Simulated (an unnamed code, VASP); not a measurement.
# Ga2CoO4: VASP beside the unnamed code, part 3 of 3

Aim: how closely do two programs agree when they are given the same cell, functional and k mesh? The cell is taken from a series of runs on this material, whose earlier steps may have relaxed, scaled, displaced or heated it; both programs get it as it stands.

VASP 6.6.1 and the unnamed code.

So far: The starting structure; the unnamed code: relaxation of cell and atoms, r2SCAN with rVV10; VASP: relaxation of cell and atoms, r2SCAN with rVV10.

In doubt: warnings of the run leave room for a lower electronic state (step 2), so energies may not be the lowest and differences between runs may mislead.

## (3) VASP: relaxation of cell and atoms, r2SCAN with rVV10 (continued)

Level of this step: r2SCAN with rVV10, spin-polarised from a ferromagnetic start; plane waves and PAW (Ga_d, Co, O) (VASP).

Numbers of over 12 decimals in the logs are rounded to 6 here.

Parts of OUTCAR (step 3):

```text
ion  position               nearest neighbor table
   1  0.125  0.625  0.625-   8 2.00  14 2.00  10 2.00  11 2.00  13 2.00   7 2.00
   2  0.625  0.625  0.625-   7 2.00   9 2.00  10 2.00  11 2.00  12 2.00  13 2.00
   3  0.625  0.125  0.625-   8 2.00  14 2.00  10 2.00  11 2.00  12 2.00   9 2.00
   4  0.625  0.625  0.125-   8 2.00  14 2.00   9 2.00  12 2.00  13 2.00   7 2.00
   5  0.250  0.250  0.250-  10 1.97   9 1.97  13 1.97   8 1.97
   6  0.000  0.000  0.000-  11 1.97   7 1.97  12 1.97  14 1.97
   7  0.864  0.409  0.864-   6 1.97   2 2.00   4 2.00   1 2.00
   8  0.386  0.386  0.386-   5 1.97   3 2.00   4 2.00   1 2.00
   9  0.841  0.386  0.386-   5 1.97   2 2.00   4 2.00   3 2.00
  10  0.386  0.386  0.841-   5 1.97   2 2.00   3 2.00   1 2.00
  11  0.864  0.864  0.409-   6 1.97   2 2.00   3 2.00   1 2.00
  12  0.409  0.864  0.864-   6 1.97   2 2.00   4 2.00   3 2.00
  13  0.386  0.841  0.386-   5 1.97   2 2.00   4 2.00   1 2.00
  14  0.864  0.864  0.864-   6 1.97   3 2.00   4 2.00   1 2.00

  LATTYP: Found a face centered cubic cell.
 ALAT       =     8.3487920000

 Subroutine GETGRP returns: Found 48 space group operations
 (whereof 24 operations were pure point group operations)

The static configuration has the point symmetry T_d .
 The point group associated with its full space group is O_h .

 Found     16 irreducible k-points:

   k-points           NKPTS =     16   k-points in BZ     NKDIM =     16   number of bands    NBANDS=     84

   dimension x,y,z NGX =    50 NGY =   50 NGZ =   50
   dimension x,y,z NGXF=   100 NGYF=  100 NGZF=  100

   ENCUT  =  660.0 eV  48.51 Ry    6.96 a.u.  12.37 12.37 12.37*2*pi/ulx,y,z

   NELECT =     118.0000    total number of electrons

 k-points in reciprocal lattice and weights: Automatic mesh
   0.00000000  0.00000000  0.00000000       0.005
   0.16666667  0.00000000  0.00000000       0.037
   0.33333333  0.00000000  0.00000000       0.037
   0.50000000  0.00000000  0.00000000       0.019
   0.16666667  0.16666667  0.00000000       0.028
   0.33333333  0.16666667  0.00000000       0.111
   0.50000000  0.16666667  0.00000000       0.111
  -0.33333333  0.16666667  0.00000000       0.111
  -0.16666667  0.16666667  0.00000000       0.056
[...]
-0.33333333  0.33333333  0.16666667       0.111
  -0.33333333  0.50000000  0.16666667       0.056

 average (electrostatic) potential at core
       1 -68.5419       2 -68.5419       3 -68.5419       4 -68.5419       5 -87.2632
       6 -87.2632       7 -73.2029       8 -73.2029       9 -73.2029      10 -73.2029
      11 -73.2029      12 -73.2029      13 -73.2029      14 -73.2029

 E-fermi :   5.9079

 spin component 1
 k-point     1 :       0.0000    0.0000    0.0000
  band No.  band energies     occupation
    ...
     58       4.4877      1.00000
     59       4.4877      1.00000
     60       4.6649      1.00000
     61       4.6649      1.00000
     62       4.6650      1.00000
     63       7.2951      0.00000
     64      10.8806      0.00000
     65      10.8806      0.00000
     66      10.8806      0.00000
     67      12.1400      0.00000
    ...

 k-point     2 :       0.1667    0.0000    0.0000
  band No.  band energies     occupation
    ...
     58       4.4369      1.00000
     59       4.4811      1.00000
     60       4.4811      1.00000
     61       4.6624      1.00000
     62       4.6624      1.00000
     63       7.8560      0.00000
     64      11.1192      0.00000
     65      11.1428      0.00000
     66      11.1428      0.00000
     67      11.9357      0.00000
    ...

 k-point     3 :       0.3333    0.0000    0.0000
  band No.  band energies     occupation
    ...
     58       4.3515      1.00000
     59       4.4474      1.00000
     60       4.4474      1.00000
     61       4.6598      1.00000
     62       4.6598      1.00000
     63       9.0009      0.00000
     64      11.2693      0.00000
     65      11.7078      0.00000
     66      11.7870      0.00000
     67      11.7870      0.00000
    ...

 k-point     4 :       0.5000    0.0000    0.0000
  band No.  band energies     occupation
    ...
     58       4.3065      1.00000
     59       4.4177      1.00000
     60       4.4177      1.00000
     61       4.6594      1.00000
     62       4.6594      1.00000
     63      10.0603      0.00000
     64      10.4115      0.00000
     65      12.2624      0.00000
     66      12.2624      0.00000
     67      12.3689      0.00000
    ...

 k-point     5 :       0.1667    0.1667    0.0000
  band No.  band energies     occupation
    ...
     58       4.4411      1.00000
     59       4.4411      1.00000
     60       4.5377      1.00000
     61       4.6063      1.00000
     62       4.6063      1.00000
     63       8.0340      0.00000
     64      11.0710      0.00000
     65      11.2859      0.00000
     66      11.2859      0.00000
     67      12.3083      0.00000
    ...

 k-point     6 :       0.3333    0.1667    0.0000
  band No.  band energies     occupation
    ...
     58       4.3653      1.00000
     59       4.4564      1.00000
     60       4.5014      1.00000
     61       4.5496      1.00000
     62       4.6209      1.00000
     63       8.9458      0.00000
     64      11.4147      0.00000
     65      11.8193      0.00000
     66      11.8319      0.00000
     67      11.8392      0.00000
    ...

  Total       -0.0139723     -0.0139723     -0.0139723      0.0000000      0.0000000      0.0000000
  in kB       -0.1550857     -0.1550857     -0.1550857      0.0000000      0.0000000      0.0000000
  external PRESSURE =      -0.1550857 kB  Pullay stress =       0.0000000 kB

  energy-cutoff  :      660.00
  volume of cell :      144.35
      direct lattice vectors                 reciprocal lattice vectors
    -0.000000000  4.163503834  4.163503834    -0.120091159  0.120091159  0.120091159
     4.163503834 -0.000000000  4.163503834     0.120091159 -0.120091159  0.120091159
     4.163503834  4.163503834 -0.000000000     0.120091159  0.120091159 -0.120091159

 POSITION                                       TOTAL-FORCE (eV/Angst)
 -----------------------------------------------------------------------------------
      5.20438      3.12263      3.12263         0.000000      0.000000      0.000000
      5.20438      5.20438      5.20438         0.000000      0.000000      0.000000
      3.12263      5.20438      3.12263         0.000000      0.000000      0.000000
      3.12263      3.12263      5.20438         0.000000      0.000000      0.000000
      2.08175      2.08175      2.08175         0.000000      0.000000      0.000000
      0.00000      0.00000      0.00000         0.000000      0.000000      0.000000
      5.29949      7.19102      5.29949        -0.002583      0.002583     -0.002583
      3.21774      3.21774      3.21774        -0.002583     -0.002583     -0.002583
      3.21774      5.10927      5.10927        -0.002583      0.002583      0.002583
      5.10927      5.10927      3.21774         0.002583      0.002583     -0.002583
      5.29949      5.29949      7.19102        -0.002583     -0.002583      0.002583
      7.19102      5.29949      5.29949         0.002583     -0.002583     -0.002583
      5.10927      3.21774      5.10927         0.002583     -0.002583      0.002583
      7.19102      7.19102      7.19102         0.002583      0.002583      0.002583
 -----------------------------------------------------------------------------------
    total drift:                                0.000000      0.000000      0.000000

  FREE ENERGIE OF THE ION-ELECTRON SYSTEM (eV)
  ---------------------------------------------------
  free  energy   TOTEN  =      -142.6728080858 eV

  energy  without entropy=     -142.6728080858  energy(sigma->0) =     -142.67280809

 reached required accuracy - stopping structural energy minimisation

 total charge
# of ion       s       p       d       tot
------------------------------------------
    1        0.637   0.719  10.275  11.632
    2        0.637   0.719  10.275  11.632
    3        0.637   0.719  10.275  11.632
    4        0.637   0.719  10.275  11.632
    5        0.339   0.430   7.100   7.870
    6        0.339   0.430   7.100   7.870
    7        1.556   3.534   0.000   5.090
    8        1.556   3.534   0.000   5.090
    9        1.556   3.534   0.000   5.090
   10        1.556   3.534   0.000   5.090
   11        1.556   3.534   0.000   5.090
   12        1.556   3.534   0.000   5.090
   13        1.556   3.534   0.000   5.090
   14        1.556   3.534   0.000   5.090
--------------------------------------------------
tot         15.674  32.008  55.302 102.984

 magnetization (x)
# of ion       s       p       d       tot
------------------------------------------
    1        0.003   0.004   0.004   0.011
    2        0.003   0.004   0.004   0.011
    3        0.003   0.004   0.004   0.011
    4        0.003   0.004   0.004   0.011
    5        0.022   0.057   2.570   2.649
    6        0.022   0.057   2.570   2.649
    7        0.005   0.050   0.000   0.056
    8        0.005   0.050   0.000   0.056
    9        0.005   0.050   0.000   0.056
   10        0.005   0.050   0.000   0.056
   11        0.005   0.050   0.000   0.056
   12        0.005   0.050   0.000   0.056
   13        0.005   0.050   0.000   0.056
   14        0.005   0.050   0.000   0.056
--------------------------------------------------
tot          0.098   0.533   5.155   5.785

[... 6 further parts left out ...]
```

CONTCAR:

```
Ga2CoO4
   1.00000000000000
    -0.0000000000000000    4.1635038340800774    4.1635038340800774
     4.1635038340800774   -0.0000000000000000    4.1635038340800774
     4.1635038340800774    4.1635038340800774   -0.0000000000000000
  Ga              Co              O
     4     2     8
Direct
     0.1250000000000000    0.6250000000000000    0.6250000000000000
     0.6250000000000000    0.6250000000000000    0.6250000000000000
     0.6250000000000000    0.1250000000000000    0.6250000000000000
     0.6250000000000000    0.6250000000000000    0.1250000000000000
     0.2500000000000000    0.2500000000000000    0.2500000000000000
     0.0000000000000000    0.0000000000000000    0.0000000000000000
     0.8635779313317572    0.4092662059047195    0.8635779313317572
     0.3864220686682428    0.3864220686682428    0.3864220686682428
     0.8407337940952805    0.3864220686682428    0.3864220686682428
     0.3864220686682428    0.3864220686682428    0.8407337940952805
     0.8635779313317572    0.8635779313317572    0.4092662059047195
     0.4092662059047195    0.8635779313317572    0.8635779313317572
     0.3864220686682428    0.8407337940952805    0.3864220686682428
     0.8635779313317572    0.8635779313317572    0.8635779313317572
```

The magnetic state follows from one typed start and may not be the lowest. The run keeps the 48 symmetry operations of its start, so it cannot find a distortion of lower symmetry.

## (4) Differences

Known differences besides the potentials themselves: VASP starts from the moments at which the unnamed code ended; VASP keeps PBE cores, the unnamed code makes them for the functional; the data sets hold 134 valence electrons in the unnamed code (on its default PAW (the set named soft_2) files) and 118 in VASP; the cutoff is 500 eV in the unnamed code and 660 eV in VASP; site moments are counted in spheres of each program's own size. Total energies have different zeros and are not compared.

Compared:

| quantity | unnamed code | VASP | difference |
| --- | --- | --- | --- |
| volume (Å³) | 143.87 | 144.35 | -0.33 % |
| edge a after relaxation, in the typed setting (Å) | 5.882 | 5.888 | -0.11 % |
| total moment (μB) | 6.00 | 6.00 | 0.00 |
| moment on Co6 (μB) | 2.45 | 2.65 | -0.20 |
| moment on Co5 (μB) | 2.45 | 2.65 | -0.20 |
| moment on O8 (μB) | 0.06 | 0.06 | 0.00 |
| moment on O7 (μB) | 0.06 | 0.06 | 0.00 |
| moment on O12 (μB) | 0.06 | 0.06 | 0.00 |
| moment on O11 (μB) | 0.06 | 0.06 | 0.00 |
| moment on O10 (μB) | 0.06 | 0.06 | 0.00 |
| moment on O9 (μB) | 0.06 | 0.06 | 0.00 |

## (5) What came out

| Quantity | Value |
| --- | --- |
| difference in volume (relaxation of cell and atoms, r2SCAN with rVV10) | -0.33 % |

The difference in volume is -0.33 % (relaxation of cell and atoms, r2SCAN with rVV10), within the 1.2 % picked in this series as the mark of a large difference, as far as the stopping tolerances let one tell. The data sets hold unlike numbers of valence electrons (134 in the unnamed code and 118 in VASP), so part of the differences may come from the potentials. Such differences can come from data sets, numerical settings and the points named under the comparisons, not from the functional's error against experiment.

Run times and hardware (cell relaxation, r2SCAN+rVV10, spin-polarised, Ga2CoO4, 14 atoms, k-mesh 6×6×6), on shared hosts:

| program | cutoff | hardware | wall time |
| --- | --- | --- | --- |
| VASP | 660 eV | 4 MPI ranks of Intel Xeon Platinum 8259CL at 2.50GHz (Skylake/Cascade Lake) | not given |
| unnamed code | 500 eV | 4 threads of Arm Neoverse N1 | 2.4 min |

[Lines on the potential files, build, host, timing and source positions are cut from VASP's logs without a mark.]

[Logs are printed without paths, hosts, clocks, repeated set-up lines and the standing remarks that a program may print on its own settings, such as how far it seeks lower states.]

[Hosts, paths, dates, database ids (printed as entryN), source tags and the programs' standing remarks are cut or masked in the printed files.]

[VASP runs that did not converge can be left out without a line of their own.]
